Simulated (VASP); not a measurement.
**TiSi2: convergence with the speed settings and SCF threshold**

How sensitive are energy, pressure and forces of TiSi2 to the speed settings and SCF threshold? The series runs use LDA. The speed settings tried: KPAR = 1, NCORE = 1; KPAR = 1, NCORE = 2; KPAR = 1, NCORE = 8; KPAR = 2, NCORE = 1; KPAR = 2, NCORE = 4; KPAR = 8, NCORE = 1; LREAL = Auto; NSIM = 1; NSIM = 8; ALGO = Fast; ISYM = 0; PREC = Normal; LPLANE = .FALSE.. The SCF threshold tried: EDIFF = 0.01; EDIFF = 0.001; EDIFF = 1E-04; EDIFF = 1E-05; EDIFF = 1E-06; EDIFF = 1E-08. The start is a computed cell from the Materials Project.

Program: VASP 6.6.1. Level of theory: LDA; plane waves and PAW (Ti_sv, Si). Results are calculated unless marked as measured.

Most raw output is cut from this account.

## (1) Set-up

It takes space group Cmcm (No. 63, orthorhombic). The conventional cell has a = 3.530 Å, b = 13.519 Å, c = 3.565 Å, α = 90.00°, β = 90.00°, γ = 90.00°. Nearest to Ti lie 10 Si at 2.58 to 2.81 Å. Nearest to Si lie 2 Si at 2.38 Å and 6 Ti at 2.58 to 2.81 Å. Nearest to Si lie 4 Si at 2.51 Å and 4 Ti at 2.66 to 2.67 Å. Farther neighbours are not listed.

Coordinates:

```cif
data_structure
_symmetry_space_group_name_H-M 'Cmcm'
_symmetry_Int_Tables_number 63
_cell_length_a 3.5302
_cell_length_b 13.5186
_cell_length_c 3.5652
_cell_angle_alpha 90.000
_cell_angle_beta 90.000
_cell_angle_gamma 90.000
_cell_volume 170.14
loop_
_atom_site_label
_atom_site_type_symbol
_atom_site_symmetry_multiplicity
_atom_site_Wyckoff_symbol
_atom_site_fract_x
_atom_site_fract_y
_atom_site_fract_z
_atom_site_occupancy
Ti1 Ti 4 c 0.50000 0.60312 0.75000 1
Si1 Si 4 c 0.50000 0.94175 0.75000 1
Si2 Si 4 c 0.00000 0.75031 0.75000 1
```

## (2) Speed settings: KPAR = 1, NCORE = 1

KPAR splits the ranks over k-points and NCORE shares a band among ranks; these and NSIM or LPLANE change the time, not the physics, while LREAL, PREC, ALGO and ISYM can move both. LDA, the lowest rung, knows the local density alone.

The input, INCAR:

```
SYSTEM = TiSi2
PREC = Accurate
ENCUT = 400
EDIFF = 1E-06
NELM = 100
ISMEAR = -1
SIGMA = 0.05
LREAL = .FALSE.
ALGO = Normal
GGA = CA
NBANDS = 26
LASPH = .TRUE.
LORBIT = 11
LWAVE = .FALSE.
LCHARG = .FALSE.
KPAR = 1
NCORE = 1
ISIF = 2
```

The input, POSCAR:

```
TiSi2
1.0
    3.5302100500      0.0000000000      0.0000000000
    0.0000000000      0.0000000000      3.5651739700
    1.7651050250     -6.7592815350      0.0000000000
Ti Si
2 4
Direct
    0.1031180800      0.7500000000      0.7937638400
    0.8968819200      0.2500000000      0.2062361600
    0.4417485500      0.7500000000      0.1165029000
    0.5582514500      0.2500000000      0.8834971000
    0.7503148200      0.7500000000      0.4993703600
    0.2496851800      0.2500000000      0.5006296400
```

The input, KPOINTS:

```
Automatic mesh
0
Gamma
8 8 8
0 0 0
```

Potentials, in the order of the species: Ti_sv and Si (PBE family, release 64).

Command:

```bash
> mpirun -np 8 vasp_std
```

The job ended after 12 s (8 MPI ranks of Intel Xeon 6975P-C (Granite Rapids), shared host; peak memory 1.2 GiB; 91 s of CPU time).

The PAW data sets were made with PBE, though LDA sets exist; this is a small mismatch.

Numbers from this step:

```
SCF cycles              : 13
electrons               : 40
bands                   : 32
irreducible k-points    : 105
symmetry operations     : 8
free energy (TOTEN)     : -44.84 eV
energy at zero smearing : -44.83 eV
Fermi energy            : 10.31 eV
pressure                : -4.801 GPa
metallic                : yes
```

The series starts at -7.4724 eV an atom and -4.80 GPa, after 13 cycles in 12 s.

## (3) Speed settings: KPAR = 1, NCORE = 2

Edit INCAR of step 2 so:

```diff
@@ -16,3 +16,3 @@
 KPAR = 1
-NCORE = 1
+NCORE = 2
 ISIF = 2
```

POSCAR is that of step 2.

KPOINTS is that of step 2.

Command:

```bash
> mpirun -np 8 vasp_std
```

The job ended after 10 s (8 MPI ranks; peak memory 1 GiB; 75 s of CPU time).

Against the first of the series the energy stays within 0.01 meV an atom; the pressure moves by -0.01 GPa, after 13 cycles in 10 s.

## (4) Speed settings: KPAR = 1, NCORE = 8

Edit INCAR of step 3 so:

```diff
@@ -16,3 +16,3 @@
 KPAR = 1
-NCORE = 2
+NCORE = 8
 ISIF = 2
```

POSCAR is that of step 3.

KPOINTS is that of step 3.

Command:

```bash
> mpirun -np 8 vasp_std
```

It took 11 s on 8 MPI ranks; peak memory 0.91 GiB.

Against the first of the series the energy stays within 0.01 meV an atom; the pressure moves by +0.01 GPa, after 13 cycles in 11 s.

## (5) Speed settings: KPAR = 2, NCORE = 1

Edit INCAR of step 4 so:

```diff
@@ -15,4 +15,4 @@
 LCHARG = .FALSE.
-KPAR = 1
-NCORE = 8
+KPAR = 2
+NCORE = 1
 ISIF = 2
```

POSCAR is that of step 4.

KPOINTS is that of step 4.

Command:

```bash
> mpirun -np 8 vasp_std
```

Wall time 8.6 s (8 MPI ranks); peak memory 1.4 GiB; 64 s of CPU time.

Against the first of the series the energy stays within 0.01 meV an atom; the pressure moves by -0.01 GPa, after 13 cycles in 8.6 s.

## (6) Speed settings: KPAR = 2, NCORE = 4

Edit INCAR of step 5 so:

```diff
@@ -16,3 +16,3 @@
 KPAR = 2
-NCORE = 1
+NCORE = 4
 ISIF = 2
```

POSCAR is that of step 5.

KPOINTS is that of step 5.

Command:

```bash
> mpirun -np 8 vasp_std
```

Elapsed: 8.6 s, on 8 MPI ranks; peak memory 1.1 GiB; 64 s of CPU time.

Against the first of the series the energy stays within 0.01 meV an atom; the pressure moves by +0.01 GPa, after 13 cycles in 8.6 s.

## (7) Speed settings: KPAR = 8, NCORE = 1

Edit INCAR of step 6 so:

```diff
@@ -15,4 +15,4 @@
 LCHARG = .FALSE.
-KPAR = 2
-NCORE = 4
+KPAR = 8
+NCORE = 1
 ISIF = 2
```

POSCAR is that of step 6.

KPOINTS is that of step 6.

Command:

```bash
> mpirun -np 8 vasp_std
```

The job ended after 7.8 s (8 MPI ranks; peak memory 1.9 GiB).

Against the first of the series the energy stays within 0.01 meV an atom; the pressure moves by +0.01 GPa, after 13 cycles in 7.8 s.

## (8) Speed settings: LREAL = Auto

Edit INCAR of step 7 so:

```diff
@@ -7,3 +7,3 @@
 SIGMA = 0.05
-LREAL = .FALSE.
+LREAL = Auto
 ALGO = Normal
@@ -16,3 +16,2 @@
 KPAR = 8
-NCORE = 1
 ISIF = 2
```

POSCAR is that of step 7.

KPOINTS is that of step 7.

Command:

```bash
> mpirun -np 8 vasp_std
```

Run time: 11 s. Hardware: 8 MPI ranks; peak memory 1.7 GiB; 83 s of CPU time.

Against the first of the series the energy moves by -0.22 meV an atom and the pressure by +0.01 GPa, after 13 cycles in 11 s.

## (9) Speed settings: NSIM = 1

Edit INCAR of step 8 so:

```diff
@@ -7,3 +7,3 @@
 SIGMA = 0.05
-LREAL = Auto
+LREAL = .FALSE.
 ALGO = Normal
@@ -17 +17,2 @@
 ISIF = 2
+NSIM = 1
```

POSCAR is that of step 8.

KPOINTS is that of step 8.

Command:

```bash
> mpirun -np 8 vasp_std
```

Elapsed: 7.6 s, on 8 MPI ranks; peak memory 1.9 GiB; 56 s of CPU time.

Against the first of the series the energy stays within 0.01 meV an atom; the pressure moves by +0.06 GPa, after 14 cycles in 7.6 s.

## (10) Speed settings: NSIM = 8

Edit INCAR of step 9 so:

```diff
@@ -17,2 +17,2 @@
 ISIF = 2
-NSIM = 1
+NSIM = 8
```

POSCAR is that of step 9.

KPOINTS is that of step 9.

Command:

```bash
> mpirun -np 8 vasp_std
```

Elapsed: 8.4 s, on 8 MPI ranks; peak memory 2 GiB; 63 s of CPU time.

Against the first of the series the energy stays within 0.01 meV an atom; the pressure moves by +0.01 GPa, after 13 cycles in 8.4 s.

## (11) Speed settings: ALGO = Fast

Edit INCAR of step 10 so:

```diff
@@ -8,3 +8,3 @@
 LREAL = .FALSE.
-ALGO = Normal
+ALGO = Fast
 GGA = CA
@@ -17,2 +17 @@
 ISIF = 2
-NSIM = 8
```

POSCAR is that of step 10.

KPOINTS is that of step 10.

Command:

```bash
> mpirun -np 8 vasp_std
```

Elapsed: 25 s, on 8 MPI ranks; peak memory 2 GiB; 3.2 min of CPU time.

Against the first of the series the energy moves by +0.01 meV an atom and the pressure by +0.08 GPa, after 44 cycles in 25 s.

## (12) Speed settings: ISYM = 0

Edit INCAR of step 11 so:

```diff
@@ -8,3 +8,3 @@
 LREAL = .FALSE.
-ALGO = Fast
+ALGO = Normal
 GGA = CA
@@ -17 +17,2 @@
 ISIF = 2
+ISYM = 0
```

POSCAR is that of step 11.

KPOINTS is that of step 11.

Command:

```bash
> mpirun -np 8 vasp_std
```

Elapsed: 18 s, on 8 MPI ranks; peak memory 3.2 GiB; 2.4 min of CPU time.

Against the first of the series the energy stays within 0.01 meV an atom; the pressure moves by +0.05 GPa, after 15 cycles in 18 s.

## (13) Speed settings: PREC = Normal

Edit INCAR of step 12 so:

```diff
@@ -1,3 +1,3 @@
 SYSTEM = TiSi2
-PREC = Accurate
+PREC = Normal
 ENCUT = 400
@@ -17,2 +17 @@
 ISIF = 2
-ISYM = 0
```

POSCAR is that of step 12.

KPOINTS is that of step 12.

Command:

```bash
> mpirun -np 8 vasp_std
```

It took 6.4 s on 8 MPI ranks; peak memory 1.7 GiB; 45 s of CPU time.

Against the first of the series the energy moves by -0.01 meV an atom and the pressure by +0.01 GPa, after 13 cycles in 6.4 s.

## (14) Speed settings: LPLANE off

Edit INCAR of step 13 so:

```diff
@@ -1,3 +1,3 @@
 SYSTEM = TiSi2
-PREC = Normal
+PREC = Accurate
 ENCUT = 400
@@ -17 +17,2 @@
 ISIF = 2
+LPLANE = .FALSE.
```

POSCAR is that of step 13.

KPOINTS is that of step 13.

Command:

```bash
> mpirun -np 8 vasp_std
```

Elapsed: 7.6 s, on 8 MPI ranks; peak memory 1.9 GiB.

Against the first of the series the energy stays within 0.01 meV an atom; the pressure moves by +0.01 GPa, after 13 cycles in 7.6 s.

## (15) The speed settings series as a table

This step: convergence of LDA results with the speed; plane waves and PAW (VASP 6.6.1).

Derived from the runs above.

Differences are taken from the run with PREC = Normal. Results of the series, by row:

| setting | status | energy less the reference (meV/atom) | pressure (GPa) | largest force difference (meV/Å) | SCF cycles | wall time (s) |
| --- | --- | --- | --- | --- | --- | --- |
| KPAR = 1, NCORE = 1 | converged | 0.01427 | -4.801 | 0.586 | 13 | 12 |
| KPAR = 1, NCORE = 2 | converged | 0.01423 | -4.809 | 0.122 | 13 | 10 |
| KPAR = 1, NCORE = 8 | converged | 0.0143 | -4.795 | 0.097 | 13 | 10.8 |
| KPAR = 2, NCORE = 1 | converged | 0.01423 | -4.809 | 0.122 | 13 | 8.6 |
| KPAR = 2, NCORE = 4 | converged | 0.0143 | -4.795 | 0.097 | 13 | 8.6 |
| KPAR = 8, NCORE = 1 | converged | 0.0143 | -4.795 | 0.097 | 13 | 7.8 |
| LREAL = Auto | converged | -0.2008 | -4.791 | 0.504 | 13 | 10.8 |
| NSIM = 1 | converged | 0.01448 | -4.744 | 0.22 | 14 | 7.6 |
| NSIM = 8 | converged | 0.01436 | -4.79 | 0.294 | 13 | 8.4 |
| ALGO = Fast | converged | 0.0196 | -4.718 | 1.007 | 44 | 25 |
| ISYM = 0 | converged | 0.01447 | -4.75 | 0.726 | 15 | 18.2 |
| PREC = Normal | converged | 0 | -4.795 | 0 | 13 | 6.4 |
| LPLANE = .FALSE. | converged | 0.0143 | -4.795 | 0.097 | 13 | 7.6 |

## (16) SCF threshold: EDIFF = 0.01

This step: LDA; plane waves and PAW (Ti_sv, Si) (VASP 6.6.1).

EDIFF stops the electronic loop; forces need it tighter than energies do.

Edit INCAR of step 14 so:

```diff
@@ -3,3 +3,3 @@
 ENCUT = 400
-EDIFF = 1E-06
+EDIFF = 0.01
 NELM = 100
@@ -17,2 +17 @@
 ISIF = 2
-LPLANE = .FALSE.
```

POSCAR is that of step 14.

KPOINTS is that of step 14.

Command:

```bash
> mpirun -np 8 vasp_std
```

The job ended after 6 s (8 MPI ranks; peak memory 1.9 GiB).

Numbers from this step:

| Quantity | Value |
| --- | --- |
| SCF cycles | 9 |
| Fermi energy | 10.30 eV |
| pressure | -4.277 GPa |

The series starts at -7.4724 eV an atom and -4.28 GPa, after 9 cycles in 6 s.

## (17) SCF threshold: EDIFF = 0.001

Edit INCAR of step 16 so:

```diff
@@ -3,3 +3,3 @@
 ENCUT = 400
-EDIFF = 0.01
+EDIFF = 0.001
 NELM = 100
```

POSCAR is that of step 16.

KPOINTS is that of step 16.

Command:

```bash
> mpirun -np 8 vasp_std
```

The job ended after 8 s (8 MPI ranks; peak memory 1.9 GiB; 58 s of CPU time).

Against the run before the energy stays within 0.01 meV an atom; the pressure moves by -0.38 GPa, after 11 cycles in 8 s.

## (18) SCF threshold: EDIFF = 1E-04

Edit INCAR of step 17 so:

```diff
@@ -3,3 +3,3 @@
 ENCUT = 400
-EDIFF = 0.001
+EDIFF = 1E-04
 NELM = 100
```

POSCAR is that of step 17.

KPOINTS is that of step 17.

Command:

```bash
> mpirun -np 8 vasp_std
```

The job ended after 7.4 s (8 MPI ranks; peak memory 1.9 GiB; 53 s of CPU time).

Against the run before the energy stays within 0.01 meV an atom; the pressure moves by -0.19 GPa, after 12 cycles in 7.4 s.

## (19) SCF threshold: EDIFF = 1E-05

Edit INCAR of step 18 so:

```diff
@@ -3,3 +3,3 @@
 ENCUT = 400
-EDIFF = 1E-04
+EDIFF = 1E-05
 NELM = 100
```

POSCAR is that of step 18.

KPOINTS is that of step 18.

Command:

```bash
> mpirun -np 8 vasp_std
```

It took 8 s on 8 MPI ranks; peak memory 1.9 GiB.

Against the run before the energy stays within 0.01 meV an atom; the pressure moves by +0.06 GPa, after 13 cycles in 8 s.

## (20) SCF threshold: EDIFF = 1E-06

Edit INCAR of step 19 so:

```diff
@@ -3,3 +3,3 @@
 ENCUT = 400
-EDIFF = 1E-05
+EDIFF = 1E-06
 NELM = 100
```

POSCAR is that of step 19.

KPOINTS is that of step 19.

Command:

```bash
> mpirun -np 8 vasp_std
```

It took 8.4 s on 8 MPI ranks; peak memory 1.9 GiB.

Against the run before the energy stays within 0.01 meV an atom; the pressure moves by -0.01 GPa, after 13 cycles in 8.4 s.

## (21) SCF threshold: EDIFF = 1E-08

Edit INCAR of step 20 so:

```diff
@@ -3,3 +3,3 @@
 ENCUT = 400
-EDIFF = 1E-06
+EDIFF = 1E-08
 NELM = 100
```

POSCAR is that of step 20.

KPOINTS is that of step 20.

Command:

```bash
> mpirun -np 8 vasp_std
```

The job ended after 9.8 s (8 MPI ranks; peak memory 2 GiB; 70 s of CPU time).

Against the run before the energy stays within 0.01 meV an atom; the pressure moves by +0.04 GPa, after 16 cycles in 9.8 s.

## (22) The SCF threshold series as a table

This step: convergence of LDA results with the threshold; plane waves and PAW (VASP 6.6.1).

Derived from the runs above.

Differences are taken from the run with EDIFF = 1E-08. Results of the series, by row:

| setting | status | energy less the reference (meV/atom) | pressure (GPa) | largest force difference (meV/Å) | SCF cycles | wall time (s) |
| --- | --- | --- | --- | --- | --- | --- |
| EDIFF = 0.01 | converged | 0.00276 | -4.277 | 14.18 | 9 | 6 |
| EDIFF = 0.001 | converged | 0.002478 | -4.662 | 4.222 | 11 | 8 |
| EDIFF = 1E-04 | converged | 4.83e-5 | -4.848 | 1.882 | 12 | 7.4 |
| EDIFF = 1E-05 | converged | -8.00e-5 | -4.785 | 0.213 | 13 | 8 |
| EDIFF = 1E-06 | converged | -1.30e-4 | -4.795 | 0.258 | 13 | 8.4 |
| EDIFF = 1E-08 | converged | 0 | -4.752 | 0 | 16 | 9.8 |

## (23) Summary of results

| Property | Result |
| --- | --- |
| fastest of the speed settings | PREC = Normal (6.4 s) |
| slowest of the speed settings | ALGO = Fast (25 s) |
| spread of the pressure over the speed settings | 0.0909 GPa |
| spread of the energy over the speed settings | 0.220 meV/atom |
| SCF threshold from which the energy stays within 10 meV/atom of the reference | EDIFF = 0.01 |
| SCF threshold from which the energy stays within 1 meV/atom of the reference | EDIFF = 0.01 |
| SCF threshold from which the pressure stays within 0.2 GPa of the reference | EDIFF = 0.001 |
| spread of the pressure over the SCF threshold | 0.570 GPa |
| spread of the energy over the SCF threshold | 0.00289 meV/atom |

**Reading.** Among the speed settings, LREAL = Auto moves the energy most against PREC = Normal (-0.2 meV an atom, 0.5 meV/Å in forces), and ALGO = Fast the pressure (+0.08 GPa). No setting beats the 6.4 s of PREC = Normal by a fifth or more; the slowest converged run is ALGO = Fast, at 25 s. On a shared host such times are rough. From EDIFF = 0.01 on, the energy stays within 1 meV an atom of the reference, at 61 % of its time. The pressure holds within 0.2 GPa from EDIFF = 0.001 on. The loosest stop saves 7 of 16 cycles and costs +0.0 meV an atom, +0.47 GPa, 14.2 meV/Å in forces.

[Lines on the potential files, build, host, timing and source positions are cut from VASP's logs without a mark.]

[Logs are printed without paths, hosts, clocks, repeated set-up lines and the standing remarks that a program may print on its own settings, such as how far it seeks lower states.]

[Hosts, paths, dates, database ids (printed as entryN), source tags and the programs' standing remarks are cut or masked in the printed files.]

[A measured line is paired with the nearest computed mode of its activity, which favours agreement.]

[In band tables of VASP the shares of atoms and orbitals are scaled to a sum of 1 inside the atoms' spheres.]
